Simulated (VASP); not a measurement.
# LiAg8Cl8 (a cell with a defect) in VASP: notebook, part 2 of 2

VASP 6.6.1. The steps go on from the part before.

## (3) Single point, PBE+D3(BJ)

Input file INCAR:

```
ALGO = Fast ; EDIFF = 1E-7
ENCUT = 520 ; GGA = PE
ISIF = 2 ; ISMEAR = -1
IVDW = 12 ; LASPH = T
LCHARG = F ; LREAL = Auto
LWAVE = F ; NBANDS = 88
NELECT = 146.0 ; NELM = 100
PREC = Accurate ; SIGMA = 0.05
```

Input file KPOINTS:

```
k-points
0
Gamma
  2 2 2
```

Input file POSCAR:

```
LiAg8Cl8
1.0
    0.0000000000      5.3537000000      5.3537000000
    5.3537000000      0.0000000000      5.3537000000
    5.3537000000      5.3537000000      0.0000000000
Ag Cl Li
8 8 1
Direct
    0.1412854661      0.2734183835      0.2506864412
    0.3248127463      0.2150755552      0.6312736986
    0.3648691559      0.7123111119      0.1719932010
    0.1931561350      0.7742682631      0.7987186432
    0.7022993444      0.2832807217      0.3853409791
    0.7478753012      0.2608663168      0.7143097297
    0.8368885070      0.6966303678      0.1924743635
    0.6840783010      0.7728767021      0.8659898762
   -0.0083587052      0.0113846499      0.0635541775
   -0.0030166053     -0.0304929301      0.5370958403
   -0.0208827540      0.4734109121     -0.0884808637
    0.0489474569      0.5277191475      0.4660048191
    0.4554326914      0.0912359676     -0.0022321012
    0.5747240226     -0.0632459794      0.4975250761
    0.4993555859      0.4492780694     -0.0208453966
    0.4451314044      0.6007060538      0.5175672899
    0.6343836973      0.1325438482      0.1336085324
```

Potentials or basis: VASP PAW PBE potentials, release 64 (Ag, Cl, Li_sv).

On the command line:

```console
> cat potpaw_PBE.64/Ag/POTCAR potpaw_PBE.64/Cl/POTCAR potpaw_PBE.64/Li_sv/POTCAR > POTCAR
> mpirun -np 1 vasp_std > vasp.out
```

OUTCAR:

```text
EDIFF = 1E-7
   ENCUT = 520
   GGA = PE
   ISIF = 2
   ISMEAR = -1
   IVDW = 12
   LASPH = T
   LREAL = Auto
   NELECT = 146.0
   NELM = 100
   PREC = Accurate
 IVDW          = 12

 ion  position               nearest neighbor table
   1  0.141  0.273  0.251-  13 2.46  10 2.52  12 2.74  11 2.79   7 2.83   5 2.92  15 2.94  17 3.08
                             6 3.27   2 3.54
   2  0.325  0.215  0.631-  14 2.30  12 2.50   5 2.66  11 2.94  13 2.96  16 3.08   8 3.40   4 3.40
                             1 3.54
   3  0.365  0.712  0.172-   8 2.42  15 2.55  16 2.61  12 2.75  13 2.78   9 2.80   5 3.20   4 3.41
                             7 3.59
   4  0.193  0.774  0.799-  16 2.48  10 2.48   9 2.72  15 2.72   7 2.88  11 2.98  14 3.04   2 3.40
                             3 3.41   6 3.57
   5  0.702  0.283  0.385-  16 2.52  10 2.54   6 2.59   2 2.66  14 2.83   1 2.92  17 2.99  11 3.11
                             7 3.18   3 3.20
   6  0.748  0.261  0.714-  15 2.45  10 2.55  13 2.55   5 2.59  17 2.60  16 2.79  12 3.06   1 3.27
                             8 3.49   4 3.57
   7  0.837  0.697  0.192-  12 2.67   9 2.71  17 2.76   1 2.83  11 2.83   4 2.88  16 2.91   8 2.92
                            14 2.93   5 3.18   3 3.59
   8  0.684  0.773  0.866-  11 2.27   3 2.42  13 2.51  14 2.80  10 2.82   7 2.92  15 2.97   2 3.40
                             6 3.49
   9  0.992  0.011  0.064-  17 2.24   7 2.71   4 2.72   3 2.80
  10  0.997  0.970  0.537-   4 2.48   1 2.52   5 2.54   6 2.55   8 2.82
  11  0.979  0.473  0.912-   8 2.27   1 2.79   7 2.83   2 2.94   4 2.98   5 3.11
  12  0.049  0.528  0.466-   2 2.50   7 2.67   1 2.74   3 2.75   6 3.06
  13  0.455  0.091  0.998-  17 2.26   1 2.46   8 2.51   6 2.55   3 2.78   2 2.96
  14  0.575  0.937  0.498-   2 2.30  17 2.31   8 2.80   5 2.83   7 2.93   4 3.04
  15  0.499  0.449  0.979-  17 2.03   6 2.45   3 2.55   4 2.72   1 2.94   8 2.97
  16  0.445  0.601  0.518-   4 2.48   5 2.52   3 2.61   6 2.79   7 2.91   2 3.08
  17  0.634  0.133  0.134-  15 2.03   9 2.24  13 2.26  14 2.31   6 2.60   7 2.76   5 2.99   1 3.08

  LATTYP: Found a face centered cubic cell.
 ALAT       =    10.7074000000

  Lattice vectors:

 A1 = (   0.0000000000,   5.3537000000,   5.3537000000)
 A2 = (   5.3537000000,   0.0000000000,   5.3537000000)
 A3 = (   5.3537000000,   5.3537000000,   0.0000000000)

Analysis of symmetry for initial positions (statically):
=====================================================================
 Subroutine PRICEL returns:
 Original cell was already a primitive cell.

 Routine SETGRP: Setting up the symmetry group for a
 face centered cubic supercell.

 Subroutine GETGRP returns: Found  1 space group operations
 (whereof  1 operations were pure point group operations)
 out of a pool of 48 trial point group operations.

The static configuration has the point symmetry C_1 .

Analysis of symmetry for dynamics (positions and initial velocities):
=====================================================================
 Subroutine PRICEL returns:
 Original cell was already a primitive cell.

 Routine SETGRP: Setting up the symmetry group for a
 face centered cubic supercell.

 Subroutine GETGRP returns: Found  1 space group operations
 (whereof  1 operations were pure point group operations)
 out of a pool of 48 trial point group operations.

The dynamic configuration has the point symmetry C_1 .
[... 91 lines left out ...]
  0.500000  0.500000  0.000000      1.000000
  0.000000  0.500000  0.500000      1.000000
  0.500000  0.000000  0.500000      1.000000
   k-points           NKPTS =      8   k-points in BZ     NKDIM =      8   number of bands    NBANDS=     88
   number of dos      NEDOS =    301   number of ions     NIONS =     17
   total plane-waves  NPLWV = 175616
   dimension x,y,z NGX =    56 NGY =   56 NGZ =   56
   dimension x,y,z NGXF=   112 NGYF=  112 NGZF=  112
   ions per type =               8   8   1
   NGX,Y,Z   is equivalent  to a cutoff of  12.30, 12.30, 12.30 a.u.
   NGXF,Y,Z  is equivalent  to a cutoff of  24.59, 24.59, 24.59 a.u.
 SYSTEM =  unknown system
   PREC   = accura    normal or accurate (medium, high low for compatibility)
   ISTART =      0    job   : 0-new  1-cont  2-samecut
   ICHARG =      2    charge: 1-file 2-atom 10-const
   ISPIN  =      1    spin polarized calculation?
   LNONCOLLINEAR =      F non collinear calculations
   LSORBIT =      F    spin-orbit coupling
   LASPH  =      T    aspherical Exc in radial PAW
   ENCUT  =  520.0 eV  38.22 Ry    6.18 a.u.  14.08 14.08 14.08*2*pi/ulx,y,z
   NELM   =    100;   NELMIN=  2; NELMDL= -5     # of ELM steps
   EDIFF  = 0.1E-06   stopping-criterion for ELM
   LREAL  =      T    real-space projection
   EDIFFG = 0.1E-05   stopping-criterion for IOM
   NSW    =      0    number of steps for IOM
   IBRION =     -1    ionic relax: 0-MD 1-quasi-New 2-CG
   NFREE  =      0    steps in history (QN), initial steepest desc. (CG)
   ISIF   =      2    stress and relaxation
   ISYM   =      2    0-nonsym 1-usesym 2-fastsym
   POTIM  = 0.5000    time-step for ionic-motion
   TEBEG  =    0.0;   TEEND  =   0.0 temperature during run
   PSTRESS=    0.0 pullay stress
   NELECT =     146.0000    total number of electrons
   NUPDOWN=      -1.0000    fix difference up-down
   EMIN   =  10.00;   EMAX   =-10.00  energy-range for DOS
   EFERMI =   0.00;   METHOD = LEGACY
   ISMEAR =    -1;   SIGMA  =   0.05  broadening in eV -4-tet -1-fermi 0-gaus
   EFERMI_NEDOS =   21; number of points for ismear=-14 and -15
   IALGO  =     68    algorithm
   IMIX   =      4    mixing-type and parameters
     AMIX     =   0.40;   BMIX     =  1.00
     AMIX_MAG =   1.60;   BMIX_MAG =  1.00
  volume/ion in A,a.u.               =      18.05       121.83
  Fermi-wavevector in a.u.,A,eV,Ry     =   1.277993  2.415056 22.221929  1.633266
  Thomas-Fermi vector in A             =   2.410561
   LORBIT       =      0    0 simple, 1 ext, 2 COOP (PROOUT), +10 PAW based schemes
   GGA     = PE    functional components
   LHFCALC =     F    Hartree Fock is set to
   AEXX    =    0.0000 exact exchange contribution
   IVDW    =    12    specifies the selected vdW correction
   LEPSILON=     F    determine dielectric tensor
   LRPA    =     F    only Hartree local field effects (RPA)
 non-spin polarized calculation
 RMM-DIIS sequential band-by-band and
  energy-cutoff  :      520.00
  volume of cell :      306.90
 maximum number of plane-waves:      8363
   NGX = 29   NGY = 29   NGZ = 29

 number of electron     145.9999992 magnetization

 Free energy of the ion-electron system (eV)
  ---------------------------------------------------
  ext. energy  EPLUGINS =         0.00000000
  ---------------------------------------------------
  free energy    TOTEN  =       -48.41038919 eV

  energy without entropy =      -48.41008479  energy(sigma->0) =      -48.41023699

 E-fermi :   5.4591     XC(G=0): -10.5926

 val. band max:        5.0905050697   @ k =   0.5000   0.0000   0.5000
 cond. band min:       5.7847781085   @ k =   0.0000   0.0000   0.0000
 fundamental gap:      0.6942730388
 Fermi energy:         5.4591216691

 k-point     1 :       0.0000    0.0000    0.0000
  band No.  band energies     occupation
      1     -39.5228      2.00000
      2     -10.7487      2.00000
      3     -10.2740      2.00000
      4      -9.9526      2.00000
      5      -9.8943      2.00000
      6      -9.7384      2.00000
[... 693 lines left out ...]
     84      11.3614      0.00000
     85      11.5199      0.00000
 [bands above 85 left out]

------------------------ aborting loop because EDIFF is reached ----------------------------------------

 Edisp (eV)   -6.36009

 E8    (eV) :    -2.5393

  FORCE on cell =-STRESS in cart. coord.  units (eV):
  Direction    XX          YY          ZZ          XY          YZ          ZX
  --------------------------------------------------------------------------------------
  -------------------------------------------------------------------------------------
  Total       9.20477     5.18900     5.58380    -3.63153    -1.30249    -0.94791
  in kB      48.05422    27.08958    29.15068   -18.95866    -6.79972    -4.94866
  external pressure =       34.76 kB  Pullay stress =        0.00 kB

 VOLUME and BASIS-vectors are now :
 -----------------------------------------------------------------------------
  energy-cutoff  :      520.00
  volume of cell :      306.90
      direct lattice vectors                 reciprocal lattice vectors
     0.000000000  5.353700000  5.353700000    -0.093393354  0.093393354  0.093393354
     5.353700000  0.000000000  5.353700000     0.093393354 -0.093393354  0.093393354
     5.353700000  5.353700000  0.000000000     0.093393354  0.093393354 -0.093393354

 POSITION                                       TOTAL-FORCE (eV/Angst)
 -----------------------------------------------------------------------------------
      2.80590      2.09850      2.22020         0.690350     -0.124944      0.154630
      4.53110      5.11860      2.89040         1.366888     -0.459994     -0.611859
      4.73430      2.87420      5.76690         1.430980     -0.119215     -2.049884
      8.42130      5.31020      5.17930         0.771809      0.598085      0.010738
      3.57960      5.82290      5.27650        -0.845881     -0.935524      0.581498
      5.22080      7.82810      5.40050        -0.164655      0.547502      1.201442
[... 9 lines left out ...]
      5.98690      5.15400      5.59910        -1.103257     -0.098273      0.188758
      1.42490      4.11160      4.10590        -0.100004      1.154131     -0.689018
 -----------------------------------------------------------------------------------
    total drift:                                0.002236     -0.000413      0.000405

  FREE ENERGIE OF THE ION-ELECTRON SYSTEM (eV)
  ---------------------------------------------------
  free  energy   TOTEN  =       -54.7704750148 eV

  energy  without entropy=      -54.7701706130  energy(sigma->0) =      -54.77032281
```

Wall time 10 min (1 thread of Intel Xeon 6975P-C (Granite Rapids), shared host); peak memory 0.46 GiB.

Results:

```
Free energy                : -54.7705 eV
Largest force              : 2.503 eV/Å
Band gap on the k mesh     : 0.69 eV, indirect (least direct gap 0.81 eV)
Dispersion energy per atom : -0.374 eV
```

Forces in eV/Å, atoms in the order of the input:
```
Ag   0.690 -0.125  0.155
Ag   1.367 -0.460 -0.612
Ag   1.431 -0.119 -2.050
Ag   0.772  0.598  0.011
Ag  -0.846 -0.936  0.581
Ag  -0.165  0.548  1.201
Ag  -0.090  0.075 -0.240
Ag  -0.556 -0.982  1.833
Cl  -0.849 -0.117  0.072
Cl  -0.093 -0.296  0.038
Cl  -0.112  1.775 -0.032
Cl  -0.627 -0.548 -0.333
Cl  -1.112 -0.082 -1.462
Cl  -0.531  0.337 -0.051
Cl   1.924 -0.725  1.388
Cl  -1.103 -0.098  0.189
Li  -0.100  1.154 -0.689
```

Caveat: the k mesh is coarse (spacing up to 0.51 Å⁻¹), so the values aren't converged; the cell carries a net charge on a neutralising background, which shifts energy and pressure; the cell is charged against a uniform background, so pressure and absolute levels hang on convention; the cutoff is under 1.25 times the usual one of these potentials, so pressure, stress and relaxed cells hold a basis-set (Pulay) error.

## (4) Single point, PBE+D3(BJ)

Input file INCAR:

```
SYSTEM = LiAg8Cl8
PREC = Accurate ; ENCUT = 520
EDIFF = 1E-7 ; ISMEAR = -1
SIGMA = 0.05 ; LREAL = Auto
LASPH = .True. ; NELM = 100
ALGO = Fast ; ISIF = 2
LWAVE = .False. ; LCHARG = .True.
GGA = PE ; IVDW = 12
LELF = .True. ; LVHAR = .True.
NBANDS = 88 ; NELECT = 146.0
```

Input file KPOINTS:

```
regular mesh
0
Gamma
  2 2 2
  0 0 0
```

Input file POSCAR:

```
LiAg8Cl8
1.0
    0.0000000000      5.3537000000      5.3537000000
    5.3537000000      0.0000000000      5.3537000000
    5.3537000000      5.3537000000      0.0000000000
Ag Cl Li
8 8 1
Direct
    0.1142200721      0.2861759157      0.2689355025
    0.3242897435      0.2265442591      0.5791041709
    0.3613855838      0.6886545753      0.1869081196
    0.1844518744      0.7739694043      0.8307338850
    0.6867680296      0.2916767843      0.3982572800
    0.7535069204      0.2591758970      0.7236023685
    0.8812503502      0.6945383567      0.1451426117
    0.6924650242      0.7948428190      0.8906270430
   -0.0028858546     -0.0073687356      0.0312587556
   -0.0343033790     -0.0188934755      0.5206772886
    0.0164278910      0.4692922652     -0.1117451482
    0.0297551226      0.4876067019      0.4769598595
    0.4406578628      0.0522535816      0.0418869193
    0.6377645367     -0.1073276426      0.5131778023
    0.4924911743      0.4946765788     -0.0509087173
    0.4081382969      0.6088966509      0.4998879280
    0.6034051217      0.1283131292      0.1890561668
```

On the command line:

```console
> cat potpaw_PBE.64/Ag/POTCAR potpaw_PBE.64/Cl/POTCAR potpaw_PBE.64/Li_sv/POTCAR > POTCAR
> mpirun -np 1 vasp_std > vasp.out
```

Run time: 7.6 min. Hardware: 1 thread of Intel Xeon 6975P-C (Granite Rapids), shared host; peak memory 0.48 GiB.

Results (log left out):

```yaml
Free_energy: -53.7159 eV
Largest_force: 3.978 eV/Å
Band_gap_on_the_k_mesh: 0.94 eV, indirect (least direct gap 1.06 eV)
Dispersion_energy_per_atom: -0.373 eV
```

Forces on the atoms (eV/Å):
```
Ag  -1.206  0.119  0.067
Ag  -0.430  0.978 -1.140
Ag   0.170 -0.854 -1.012
Ag  -3.195 -0.975  2.160
Ag  -0.293 -0.785  1.049
Ag   0.332  0.490  0.150
Ag   1.736  0.374 -2.744
Ag  -2.307 -0.471  0.529
Cl   2.319 -0.215  1.161
Cl  -0.489  1.056  0.535
Cl   0.474  0.592 -0.565
Cl   0.946 -0.929  0.081
Cl   1.506 -0.519  0.345
Cl   0.700 -1.028 -0.807
Cl  -0.586  0.935 -0.145
Cl   0.566  1.447  0.306
Li  -0.244 -0.215  0.031
```

Levels at points of the mesh, in eV from the valence-band top:
| k point | band 71 | band 72 | band 73 | band 74 | band 75 | band 76 |
| --- | --- | --- | --- | --- | --- | --- |
| (0.00, 0.00, 0.00) | -0.58 | -0.52 | -0.12 | 0.94 | 2.69 | 2.79 |
| (0.50, 0.00, 0.00) | -0.59 | -0.34 | -0.13 | 2.22 | 2.66 | 3.41 |
| (0.00, 0.50, 0.00) | -0.67 | -0.29 | -0.06 | 2.20 | 2.90 | 3.17 |
| (0.00, 0.00, 0.50) | -0.53 | -0.39 | -0.26 | 2.15 | 2.60 | 3.33 |
| (0.50, 0.50, 0.50) | -0.53 | -0.47 | -0.04 | 2.13 | 2.42 | 3.21 |
| (0.50, 0.50, 0.00) | -0.59 | -0.53 | -0.30 | 2.12 | 2.25 | 3.45 |
| (0.00, 0.50, 0.50) | -0.58 | -0.44 | -0.37 | 2.78 | 3.13 | 3.53 |
| (0.50, 0.00, 0.50) | -0.49 | -0.27 | 0.00 | 2.55 | 3.04 | 3.21 |

Caveat: the k mesh is coarse (spacing up to 0.51 Å⁻¹), so the values aren't converged; the cell carries a net charge on a neutralising background, which shifts energy and pressure; the cell is charged against a uniform background, so pressure and absolute levels hang on convention; the cutoff is under 1.25 times the usual one of these potentials, so pressure, stress and relaxed cells hold a basis-set (Pulay) error.

## (5) Single point, PBE+D3(BJ)

Input file INCAR:

```
ALGO = Fast
EDIFF = 1E-6
ENCUT = 520
GGA = PE
ISIF = 2
ISMEAR = -1
IVDW = 12
LASPH = True
LCHARG = True
LELF = True
LREAL = Auto
LVHAR = True
LWAVE = False
NBANDS = 88
NELECT = 146.0
NELM = 60
PREC = Accurate
SIGMA = 0.05
```

Input file KPOINTS:

```
k-points
0
Gamma
  2 2 2
```

Input file POSCAR:

```
LiAg8Cl8
1.0
    0.0000000000      5.3537000000      5.3537000000
    5.3537000000      0.0000000000      5.3537000000
    5.3537000000      5.3537000000      0.0000000000
Ag Cl Li
8 8 1
Direct
    0.1928384895      0.2702307096      0.2422142751
    0.2569514858      0.2291430942      0.7569566361
    0.2866299788      0.7582685108      0.2295495000
    0.2256376798      0.7579540577      0.7879777392
    0.7414972236      0.2703749205      0.2951312899
    0.7944738280      0.2706760686      0.6932466117
    0.7695535235      0.6916644198      0.2692199124
    0.7274087444      0.7580879496      0.7268666588
   -0.0137199431      0.0049146635      0.0280523408
    0.0083240476     -0.0276077081      0.5101819910
   -0.0202329081      0.5106791222     -0.0305892619
    0.0392689570      0.5114236677      0.4808904055
    0.5279377907      0.0049872100     -0.0188120894
    0.4810049259      0.0050948445      0.4854076186
    0.5039971862      0.4861697366      0.0054080674
    0.4677132654      0.5116110427      0.5405854605
    0.6237069249      0.1267354900      0.1251847443
```

On the command line:

```console
> cat potpaw_PBE.64/Ag/POTCAR potpaw_PBE.64/Cl/POTCAR potpaw_PBE.64/Li_sv/POTCAR > POTCAR
> mpirun -np 1 vasp_std > vasp.out
```

Run time: 9 min. Hardware: 1 thread of Intel Xeon 6975P-C (Granite Rapids), shared host; peak memory 0.49 GiB.

It converged, with:

* Free energy: -57.2857 eV
* Largest force: 0.093 eV/Å
* Band gap on the k mesh: 0.88 eV, direct
* Dispersion energy per atom: -0.376 eV

Forces in eV/Å, atoms in the order of the input:
```
Ag   0.001 -0.069 -0.015
Ag  -0.010  0.006 -0.006
Ag  -0.004  0.042  0.041
Ag   0.034  0.001 -0.044
Ag   0.075  0.013 -0.008
Ag  -0.005  0.000  0.063
Ag  -0.019  0.025 -0.030
Ag  -0.048 -0.031  0.002
Cl  -0.005 -0.061 -0.026
Cl   0.037 -0.039  0.037
Cl   0.038  0.049 -0.036
Cl  -0.040 -0.045 -0.056
Cl   0.051  0.016 -0.018
Cl   0.000  0.029  0.033
Cl   0.018 -0.017  0.019
Cl  -0.062  0.048  0.050
Li  -0.061  0.033 -0.006
```

Levels at points of the mesh, in eV from the valence-band top:
```tsv
k point	band 70	band 71	band 72	band 73	band 74	band 75	band 76	band 77
(0.00, 0.00, 0.00)	-0.18	-0.01	0.00	0.00	0.88	2.30	2.31	2.32
(0.50, 0.00, 0.00)	-0.68	-0.66	-0.52	-0.48	2.74	3.03	3.74	3.80
(0.00, 0.50, 0.00)	-0.64	-0.63	-0.49	-0.48	2.70	2.99	3.77	3.77
(0.00, 0.00, 0.50)	-0.68	-0.66	-0.53	-0.48	2.74	3.03	3.74	3.79
(0.50, 0.50, 0.50)	-0.68	-0.66	-0.53	-0.48	2.74	3.03	3.74	3.79
(0.50, 0.50, 0.00)	-0.25	-0.19	-0.15	-0.04	3.30	3.54	4.04	4.20
(0.00, 0.50, 0.50)	-0.26	-0.18	-0.15	-0.05	3.30	3.54	4.04	4.21
(0.50, 0.00, 0.50)	-0.26	-0.19	-0.15	-0.05	3.30	3.55	4.04	4.21
```

Caveat: the k mesh is coarse (spacing up to 0.51 Å⁻¹), so the values aren't converged; the cell carries a net charge on a neutralising background, which shifts energy and pressure; the cell is charged against a uniform background, so pressure and absolute levels hang on convention; the cutoff is under 1.25 times the usual one of these potentials, so pressure, stress and relaxed cells hold a basis-set (Pulay) error.
